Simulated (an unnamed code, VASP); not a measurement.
# Cross-check of Sr2NiWO6 between VASP and the unnamed code, part 2 of 2

Aim: how closely do two programs agree when they are given the same cell, functional and k mesh? The cell is taken from a series of VASP runs on this material, whose earlier steps may have relaxed, scaled or displaced it; both programs get it as it stands.

VASP 6.6.1 and the unnamed code.

So far. Step 2 (unnamed code: single point, PBE, DFT+U): The run ends at a pressure of 5.00 GPa, with forces up to 0.70 eV/Å.

### 3. VASP: single point, PBE, DFT+U

Level of this step: PBE, DFT+U (Ni d 6 eV), spin-polarised from an antiferromagnetic start; plane waves and PAW (Sr_sv, Ni, W, O) (VASP).

The same cell, functional, mesh and smearing now go to VASP, with its own data sets and cutoff.

Lines of VASP's logs that name or quote its potential files are left out.

Contents of INCAR:

```
SYSTEM = Sr2NiWO6
PREC = Normal
ENCUT = 480
EDIFF = 1E-06
NELM = 150
ISMEAR = -1
SIGMA = 0.1
LREAL = Auto
ALGO = Normal
GGA = PE
NBANDS = 87
ISPIN = 2
MAGMOM = 0 0 0 0 2 -2 0 0 0 0 0 0 0 0 0 0 0 0 0 0
LDAU = .TRUE.
LDAUTYPE = 2
LDAUL = -1 2 -1 -1
LDAUU = 0 6 0 0
LDAUJ = 0 0 0 0
LDAUPRINT = 1
LASPH = .TRUE.
LMAXMIX = 4
LORBIT = 11
LWAVE = .FALSE.
LCHARG = .FALSE.
KPAR = 4
AMIX = 0.2
BMIX = 1E-04
AMIX_MAG = 0.8
BMIX_MAG = 1E-04
```

Contents of POSCAR:

```
Sr2NiWO6
1.0
   -2.7785500000      2.7785500000      3.9565500000
    5.5571000000     -5.5571000000      7.9131000000
    2.7785500000      2.7785500000     -3.9565500000
Sr Ni W O
4 2 2 12
Direct
    0.7500000000      0.1250000000      0.5000000000
    0.7500000000      0.6250000000      0.5000000000
    0.2500000000      0.3750000000      0.5000000000
    0.2500000000      0.8750000000      0.5000000000
    0.0000000000      0.0000000000      0.0000000000
    0.0000000000      0.5000000000      0.0000000000
    0.5000000000      0.2500000000      0.0000000000
    0.5000000000      0.7500000000      0.0000000000
    0.2270000000      0.1445000000      0.5160000000
    0.2270000000      0.6445000000      0.5160000000
    0.2890000000      0.3865000000      0.0620000000
    0.2890000000      0.8865000000      0.0620000000
    0.7730000000      0.3555000000      0.4840000000
    0.7730000000      0.8555000000      0.4840000000
    0.7110000000      0.1135000000      0.9380000000
    0.7110000000      0.6135000000      0.9380000000
    0.2550000000      0.1275000000      0.0000000000
    0.2550000000      0.6275000000      0.0000000000
    0.7450000000      0.3725000000      0.0000000000
    0.7450000000      0.8725000000      0.0000000000
```

Contents of KPOINTS:

```
Automatic mesh
0
Gamma
6 3 6
0 0 0
```

Potentials, in the order of the species: Sr_sv, Ni, W and O (PBE family, release 64).

Command:

```sh
mpirun -np 4 vasp_std
```

Numbers of over 12 decimals in the logs are rounded to 6 here.

Output:

```text
[banner, memory and clock lines left out]
running    4 mpi-ranks, on    1 nodes
 distrk:  each k-point on    1 cores,    4 groups
 distr:  one band on    1 cores,    1 groups

 POSCAR found type information on POSCAR SrNiW O
 POSCAR found :  4 types and      20 ions
 LDA part: xc-table for (Slater+PW92), standard interpolation
|                                                                             |
|           W    W    AA    RRRRR   N    N  II  N    N   GGGG   !!!           |
|           W    W   A  A   R    R  NN   N  II  NN   N  G    G  !!!           |
|           W    W  A    A  R    R  N N  N  II  N N  N  G       !!!           |
|           W WW W  AAAAAA  RRRRR   N  N N  II  N  N N  G  GGG   !            |
|           WW  WW  A    A  R   R   N   NN  II  N   NN  G    G                |
|           W    W  A    A  R    R  N    N  II  N    N   GGGG   !!!           |
|                                                                             |
|     Your reciprocal lattice and k-lattice belong to different lattice       |
|     classes:                                                                |
|                                                                             |
|        The reciprocal lattice is base-centered monoclinic,                  |
|        whereas your k-lattice is body-centered tetragonal.                  |
|                                                                             |
|     Results are often still useful ...                                      |
|                                                                             |

 POSCAR, INCAR and KPOINTS ok, starting setup
 FFT: planning ... GRIDC
 FFT: planning ... GRID_SOFT
 FFT: planning ... GRID
 WAVECAR not read
 entering main loop
       N       E                     dE             d eps       ncg     rms          rms(c)
DAV:   1     0.148150192635E+04    0.14815E+04   -0.67132E+04 19488   0.162E+03
DAV:   2     0.568126553905E+02   -0.14247E+04   -0.13323E+04 20652   0.456E+02
DAV:   3    -0.160719127378E+03   -0.21753E+03   -0.21146E+03 23754   0.182E+02
DAV:   4    -0.170982068143E+03   -0.10263E+02   -0.10161E+02 23920   0.416E+01
DAV:   5    -0.171665865226E+03   -0.68380E+00   -0.68272E+00 35512   0.893E+00    0.874E+01
DAV:   6    -0.147949001089E+03    0.23717E+02   -0.59039E+01 27553   0.412E+01    0.625E+01
DAV:   7    -0.146807088346E+03    0.11419E+01   -0.44145E+01 27320   0.382E+01    0.327E+01
DAV:   8    -0.146768304809E+03    0.38784E-01   -0.18230E+01 26924   0.259E+01    0.251E+01
DAV:   9    -0.146209639714E+03    0.55867E+00   -0.23624E+00 26744   0.107E+01    0.430E+00
DAV:  10    -0.146237242796E+03   -0.27603E-01   -0.96846E-01 28024   0.510E+00    0.225E+00
DAV:  11    -0.146200304645E+03    0.36938E-01   -0.14834E-01 23360   0.188E+00    0.138E+00
DAV:  12    -0.146203067244E+03   -0.27626E-02   -0.99201E-03 27600   0.804E-01    0.122E+00
DAV:  13    -0.146194033672E+03    0.90336E-02   -0.41861E-02 28208   0.117E+00    0.629E-01
DAV:  14    -0.146196283412E+03   -0.22497E-02   -0.21125E-02 27336   0.684E-01    0.401E-01
[...]
DAV:  20    -0.146195712294E+03   -0.11092E-04   -0.62679E-06 24136   0.253E-02    0.932E-03
DAV:  21    -0.146195725760E+03   -0.13466E-04   -0.52174E-06 23384   0.306E-02    0.114E-02
DAV:  22    -0.146195735201E+03   -0.94408E-05   -0.64590E-06 23488   0.241E-02    0.734E-03
DAV:  23    -0.146195748078E+03   -0.12877E-04   -0.10327E-05 26592   0.449E-02    0.585E-03
DAV:  24    -0.146195755901E+03   -0.78230E-05   -0.12553E-05 26792   0.431E-02    0.535E-03
DAV:  25    -0.146195759166E+03   -0.32656E-05   -0.80874E-06 24160   0.317E-02    0.343E-03
DAV:  26    -0.146195760234E+03   -0.10680E-05   -0.42610E-06 19992   0.149E-02    0.198E-03
DAV:  27    -0.146195760497E+03   -0.26272E-06   -0.10679E-06 15208   0.600E-03
   1 F= -.14619576E+03 E0= -.14619576E+03  d E =-.665984E-06  mag=     0.0000
```

Hardware: 4 MPI ranks of AMD EPYC 9R45 (Zen 5), shared host.

Parts of OUTCAR (step 3):

```text
ion  position               nearest neighbor table
   1  0.750  0.125  0.500-   9 2.62  13 2.62  12 2.62  15 2.62  17 2.78  20 2.78  17 2.78  19 2.78
                            11 2.97  15 2.97   9 2.97  14 2.97   5 3.41   7 3.41   8 3.41   6 3.41
   2  0.750  0.625  0.500-  10 2.62  14 2.62  11 2.62  16 2.62  18 2.78  19 2.78  18 2.78  20 2.78
                            12 2.97  16 2.97  10 2.97  13 2.97   6 3.41   7 3.41   8 3.41   6 3.41
   3  0.250  0.375  0.500-   9 2.62  13 2.62  11 2.62  16 2.62  18 2.78  19 2.78  17 2.78  19 2.78
                            15 2.97  11 2.97  13 2.97  10 2.97   7 3.41   5 3.41   6 3.41   7 3.41
   4  0.250  0.875  0.500-  10 2.62  14 2.62  12 2.62  15 2.62  17 2.78  20 2.78  18 2.78  20 2.78
                            16 2.97  12 2.97  14 2.97   9 2.97   7 3.41   5 3.41   6 3.41   8 3.41
   5  0.000  0.000  0.000-  17 2.02  20 2.02   9 2.04  14 2.04  15 2.04  12 2.04   1 3.41   3 3.41
                             4 3.41   1 3.41   2 3.41   4 3.41   1 3.41   4 3.41
   6  0.000  0.500  0.000-  18 2.02  19 2.02  10 2.04  13 2.04  16 2.04  11 2.04   2 3.41   3 3.41
                             4 3.41   1 3.41   2 3.41   3 3.41   2 3.41   3 3.41
   7  0.500  0.250  0.000-  11 1.92  15 1.92  13 1.92   9 1.92  17 1.94  19 1.94   2 3.41   3 3.41
                             3 3.41   1 3.41   1 3.41   3 3.41   4 3.41   1 3.41
   8  0.500  0.750  0.000-  12 1.92  16 1.92  14 1.92  10 1.92  18 1.94  20 1.94   2 3.41   4 3.41
                             4 3.41   1 3.41   2 3.41   3 3.41   4 3.41   2 3.41
   9  0.227  0.145  0.516-   7 1.92   5 2.04   1 2.62   3 2.62   1 2.97   4 2.97
  10  0.227  0.645  0.516-   8 1.92   6 2.04   2 2.62   4 2.62   2 2.97   3 2.97
  11  0.289  0.386  0.062-   7 1.92   6 2.04   2 2.62   3 2.62   3 2.97   1 2.97
  12  0.289  0.886  0.062-   8 1.92   5 2.04   1 2.62   4 2.62   4 2.97   2 2.97
  13  0.773  0.355  0.484-   7 1.92   6 2.04   3 2.62   1 2.62   3 2.97   2 2.97
  14  0.773  0.855  0.484-   8 1.92   5 2.04   4 2.62   2 2.62   4 2.97   1 2.97
  15  0.711  0.114  0.938-   7 1.92   5 2.04   1 2.62   4 2.62   3 2.97   1 2.97
  16  0.711  0.614  0.938-   8 1.92   6 2.04   2 2.62   3 2.62   4 2.97   2 2.97
  17  0.255  0.127  0.000-   7 1.94   5 2.02   1 2.78   4 2.78   3 2.78   1 2.78
  18  0.255  0.627  0.000-   8 1.94   6 2.02   2 2.78   3 2.78   4 2.78   2 2.78
  19  0.745  0.373  0.000-   7 1.94   6 2.02   2 2.78   3 2.78   1 2.78   3 2.78
  20  0.745  0.873  0.000-   8 1.94   5 2.02   1 2.78   4 2.78   2 2.78   4 2.78

  LATTYP: Found a base centered monoclinic cell.
 ALAT       =     9.6694628610
 B/A-ratio  =     0.5747061734
 C/A-ratio  =     1.0000000000
 COS(beta)  =    -0.3394256284

 Subroutine GETGRP returns: Found  2 space group operations
 (whereof  2 operations were pure point group operations)

The static configuration has the point symmetry S_2 .

 Found     56 irreducible k-points:

   k-points           NKPTS =     56   k-points in BZ     NKDIM =     56   number of bands    NBANDS=     87

   dimension x,y,z NGX =    30 NGY =   60 NGZ =   30
   dimension x,y,z NGXF=    60 NGYF=  120 NGZF=   60

   ENCUT  =  480.0 eV  35.28 Ry    5.94 a.u.   9.96 19.92  9.96*2*pi/ulx,y,z

   NELECT =     144.0000    total number of electrons

 k-points in reciprocal lattice and weights: Automatic mesh
   0.00000000  0.00000000  0.00000000       0.009
   0.16666667  0.00000000  0.00000000       0.019
   0.00000000 -0.33333333  0.16666667       0.019
   0.33333333  0.00000000 -0.00000000       0.019
  -0.00000000  0.33333333  0.33333333       0.019
   0.50000000  0.00000000  0.00000000       0.009
   0.00000000  0.00000000  0.50000000       0.009
   0.00000000  0.33333333 -0.00000000       0.019
   0.16666667  0.33333333 -0.00000000       0.019
[...]
0.16666667  0.00000000 -0.33333333       0.019
[...]
k-point     2 :       0.1667    0.0000    0.0000
  band No.  band energies     occupation
    ...
     68       2.8794      1.00000
     69       2.9952      1.00000
     70       3.0291      1.00000
     71       3.0799      1.00000
     72       3.1219      1.00000
     73       6.4828      0.00000
     74       6.5157      0.00000
     75       6.5446      0.00000
     76       6.5917      0.00000
     77       6.7186      0.00000
    ...

 k-point     3 :       0.0000   -0.3333    0.1667
  band No.  band energies     occupation
    ...
     68       2.8696      1.00000
     69       2.9684      1.00000
     70       3.0372      1.00000
     71       3.0885      1.00000
     72       3.1164      1.00000
     73       6.4825      0.00000
     74       6.5060      0.00000
     75       6.5174      0.00000
     76       6.5934      0.00000
     77       6.7930      0.00000
    ...

 k-point     4 :       0.3333    0.0000   -0.0000
  band No.  band energies     occupation
    ...
     68       2.7918      1.00000
     69       2.9005      1.00000
     70       2.9805      1.00000
     71       3.0429      1.00000
     72       3.0743      1.00000
     73       6.3810      0.00000
     74       6.5154      0.00000
     75       6.5951      0.00000
     76       6.7244      0.00000
     77       7.0399      0.00000
    ...

 k-point     5 :      -0.0000    0.3333    0.3333
  band No.  band energies     occupation
    ...
     68       2.7948      1.00000
     69       2.9021      1.00000
     70       2.9778      1.00000
     71       3.0435      1.00000
     72       3.0722      1.00000
     73       6.3759      0.00000
     74       6.5152      0.00000
     75       6.5957      0.00000
     76       6.7249      0.00000
     77       7.0682      0.00000
    ...

 k-point     6 :       0.5000    0.0000    0.0000
  band No.  band energies     occupation
    ...
     68       2.6545      1.00000
     69       2.7715      1.00000
     70       2.8654      1.00000
     71       3.0195      1.00000
     72       3.1584      1.00000
     73       6.2923      0.00000
     74       6.5216      0.00000
     75       6.6218      0.00000
     76       6.7797      0.00000
     77       7.1474      0.00000
    ...

 spin component 2
 k-point     1 :       0.0000    0.0000    0.0000
  band No.  band energies     occupation
    ...
     68       2.7758      1.00000
     69       2.8271      1.00000
     70       3.0499      1.00000
     71       3.2050      1.00000
     72       3.2052      1.00000
     73       6.4471      0.00000
     74       6.4471      0.00000
     75       6.5216      0.00000
     76       6.5242      0.00000
     77       6.6219      0.00000
    ...

  Total        6.9813438      6.9820566      5.6120266     -0.0071045     -0.0119590     -0.0125920
  in kB       45.7726997     45.7773731     36.7948657     -0.0465799     -0.0784082     -0.0825583
  external PRESSURE =      42.7816462 kB  Pullay stress =       0.0000000 kB

  energy-cutoff  :      480.00
  volume of cell :      244.37
      direct lattice vectors                 reciprocal lattice vectors
    -2.778550000  2.778550000  3.956550000     0.000000000  0.179949974  0.126372724
     5.557100000 -5.557100000  7.913100000     0.089974987  0.000000000  0.063186362
     2.778550000  2.778550000 -3.956550000     0.179949974  0.179949974  0.000000000

 POSITION                                       TOTAL-FORCE (eV/Angst)
 -----------------------------------------------------------------------------------
     -0.00000      2.77855      1.97828         0.000030      0.000182      0.000110
      2.77855      0.00000      5.93483         0.000030      0.000182      0.000110
      2.77855     -0.00000      1.97828        -0.000030     -0.000182     -0.000110
      5.55710     -2.77855      5.93483        -0.000030     -0.000182     -0.000110
      0.00000      0.00000      0.00000         0.000000      0.000000      0.000000
      2.77855     -2.77855      3.95655         0.000000      0.000000      0.000000
      0.00000      0.00000      3.95655         0.000000      0.000000      0.000000
      2.77855     -2.77855      7.91310         0.000000      0.000000      0.000000
      1.60600      1.26146      0.00000        -0.143936     -0.249250     -0.001835
      4.38455     -1.51709      3.95655        -0.143936     -0.249250     -0.001835
      1.51709     -1.17255      3.95655         0.248834     -0.141911      0.000229
      4.29564     -3.95110      7.91310         0.248834     -0.141911      0.000229
      1.17255      1.51709      3.95655         0.143936      0.249250      0.001835
      3.95110     -1.26146      7.91310         0.143936      0.249250      0.001835
      1.26146      3.95110      0.00000        -0.248834      0.141911     -0.000229
      4.04001      1.17255      3.95655        -0.248834      0.141911     -0.000229
     -0.00000      0.00000      2.01784        -0.001696     -0.001177      0.210456
      2.77855     -2.77855      5.97439        -0.001696     -0.001177      0.210456
      0.00000     -0.00000      5.89526         0.001696      0.001177     -0.210456
      2.77855     -2.77855      9.85181         0.001696      0.001177     -0.210456
 -----------------------------------------------------------------------------------
    total drift:                                0.000000      0.000000     -0.000000

  FREE ENERGIE OF THE ION-ELECTRON SYSTEM (eV)
  ---------------------------------------------------
  free  energy   TOTEN  =      -146.1957604970 eV

  energy  without entropy=     -146.1957598310  energy(sigma->0) =     -146.19576016

 total charge
# of ion       s       p       d       tot
------------------------------------------
    1        1.998   5.793   0.200   7.991
    2        1.998   5.793   0.200   7.991
    3        1.998   5.793   0.200   7.991
    4        1.998   5.793   0.200   7.991
    5        0.342   0.464   8.232   9.038
    6        0.342   0.464   8.232   9.038
    7        0.730   1.157   4.114   6.001
    8        0.730   1.157   4.114   6.001
    9        1.566   3.493   0.000   5.059
   10        1.566   3.493   0.000   5.059
   11        1.566   3.493   0.000   5.059
   12        1.566   3.493   0.000   5.059
   13        1.566   3.493   0.000   5.059
   14        1.566   3.493   0.000   5.059
   15        1.566   3.493   0.000   5.059
   16        1.566   3.493   0.000   5.059
   17        1.564   3.487   0.000   5.051
   18        1.564   3.487   0.000   5.051
   19        1.564   3.487   0.000   5.051
   20        1.564   3.487   0.000   5.051
--------------------------------------------------
tot         28.923  68.305  25.493 122.721

 magnetization (x)
# of ion       s       p       d       tot
------------------------------------------
    1       -0.000  -0.000  -0.000  -0.000
    2        0.000   0.000   0.000   0.000
    3        0.000   0.000   0.000   0.000
    4       -0.000  -0.000  -0.000  -0.000
    5        0.004   0.004   1.794   1.802
    6       -0.004  -0.004  -1.794  -1.802
    7        0.000   0.000   0.000   0.000
    8        0.000   0.000   0.000   0.000
    9        0.004   0.020   0.000   0.023
   10       -0.004  -0.020   0.000  -0.023
   11       -0.004  -0.018   0.000  -0.022
   12        0.004   0.018   0.000   0.022
   13       -0.004  -0.020   0.000  -0.023
   14        0.004   0.020   0.000   0.023
   15        0.004   0.018   0.000   0.022
   16       -0.004  -0.018   0.000  -0.022
   17        0.004   0.018   0.000   0.022
   18       -0.004  -0.018   0.000  -0.022
   19       -0.004  -0.018   0.000  -0.022
   20        0.004   0.018   0.000   0.022
--------------------------------------------------
tot          0.000   0.000   0.000   0.000
```

The magnetic state follows from one typed start and may not be the lowest. The gap is read on the k-mesh alone, so it is an upper bound where the band edges lie off the mesh. The data set W keeps the semicore shell frozen, which is cheaper and a little less accurate.

### 4. Comparison

Known differences besides the potentials themselves: U acts on the PAW sphere in VASP and on atomic orbitals in the unnamed code, so only states and trends compare; the data sets hold 176 valence electrons in the unnamed code (default PAW (the set named soft_2) files) and 144 in VASP; the cutoff is 420 eV in the unnamed code and 480 eV in VASP (PREC = Normal, projectors in real space); site moments are counted in spheres of each program's own size. Total energies have different zeros and are not compared.

Compared:

```
                                        quantity  unnamed  VASP  difference
                                  pressure (GPa)    5.00   4.28       +0.72
pressure without the unnamed code's Pulay correction (GPa)    4.40   4.28       +0.13
                          gap on the k mesh (eV)   3.245  3.087      +0.158
                              moment on Ni5 (μB)    1.70   1.80       -0.10
                              moment on Ni6 (μB)   -1.70  -1.80       +0.10
```

Forces on 7 of the 20 atoms, those with the largest forces and the largest differences (eV/Å; atoms numbered as in POSCAR):

```csv
atom,"unnamed code x, y, z","VASP x, y, z"
O9,"0.212, 0.064, -0.001","-0.144, -0.249, -0.002"
O13,"-0.212, -0.064, 0.001","0.144, 0.249, 0.002"
O14,"-0.212, -0.064, 0.001","0.144, 0.249, 0.002"
O17,"-0.001, 0.000, 0.696","-0.002, -0.001, 0.210"
O18,"-0.001, 0.000, 0.696","-0.002, -0.001, 0.210"
O19,"0.001, 0.000, -0.696","0.002, 0.001, -0.210"
O20,"0.001, 0.000, -0.696","0.002, 0.001, -0.210"
```

The forces differ by 214 meV/Å r.m.s., which is 180.9 % of the r.m.s. force of 0.12 eV/Å (both taken over all components). A gap on the mesh is an upper bound, since the band edges may lie between its points; neither run holds spin-orbit coupling, which can move the band edges of a compound of W. The unnamed code's pressure holds a Pulay correction of 0.60 GPa; VASP's holds none.

### 5. Results

```json
{
 "r.m.s. force difference (single point, PBE, DFT+U)": "214 meV/Å",
 "difference in pressure (single point, PBE, DFT+U)": "0.72 GPa",
 "difference in gap on the k mesh (single point, PBE, DFT+U)": "0.16 eV"
}
```

In words: The r.m.s. force difference is 214 meV/Å (single point, PBE, DFT+U). How closely two codes agree says nothing of how well the functional describes the real material.

[Lines on the potential files, build, host, timing and source positions are cut from VASP's logs without a mark.]

[Logs are printed without paths, hosts, clocks, repeated set-up lines and the standing remarks that a program may print on its own settings, such as how far it seeks lower states.]

[Hosts, paths, dates, database ids (printed as entryN), source tags and the programs' standing remarks are cut or masked in the printed files.]
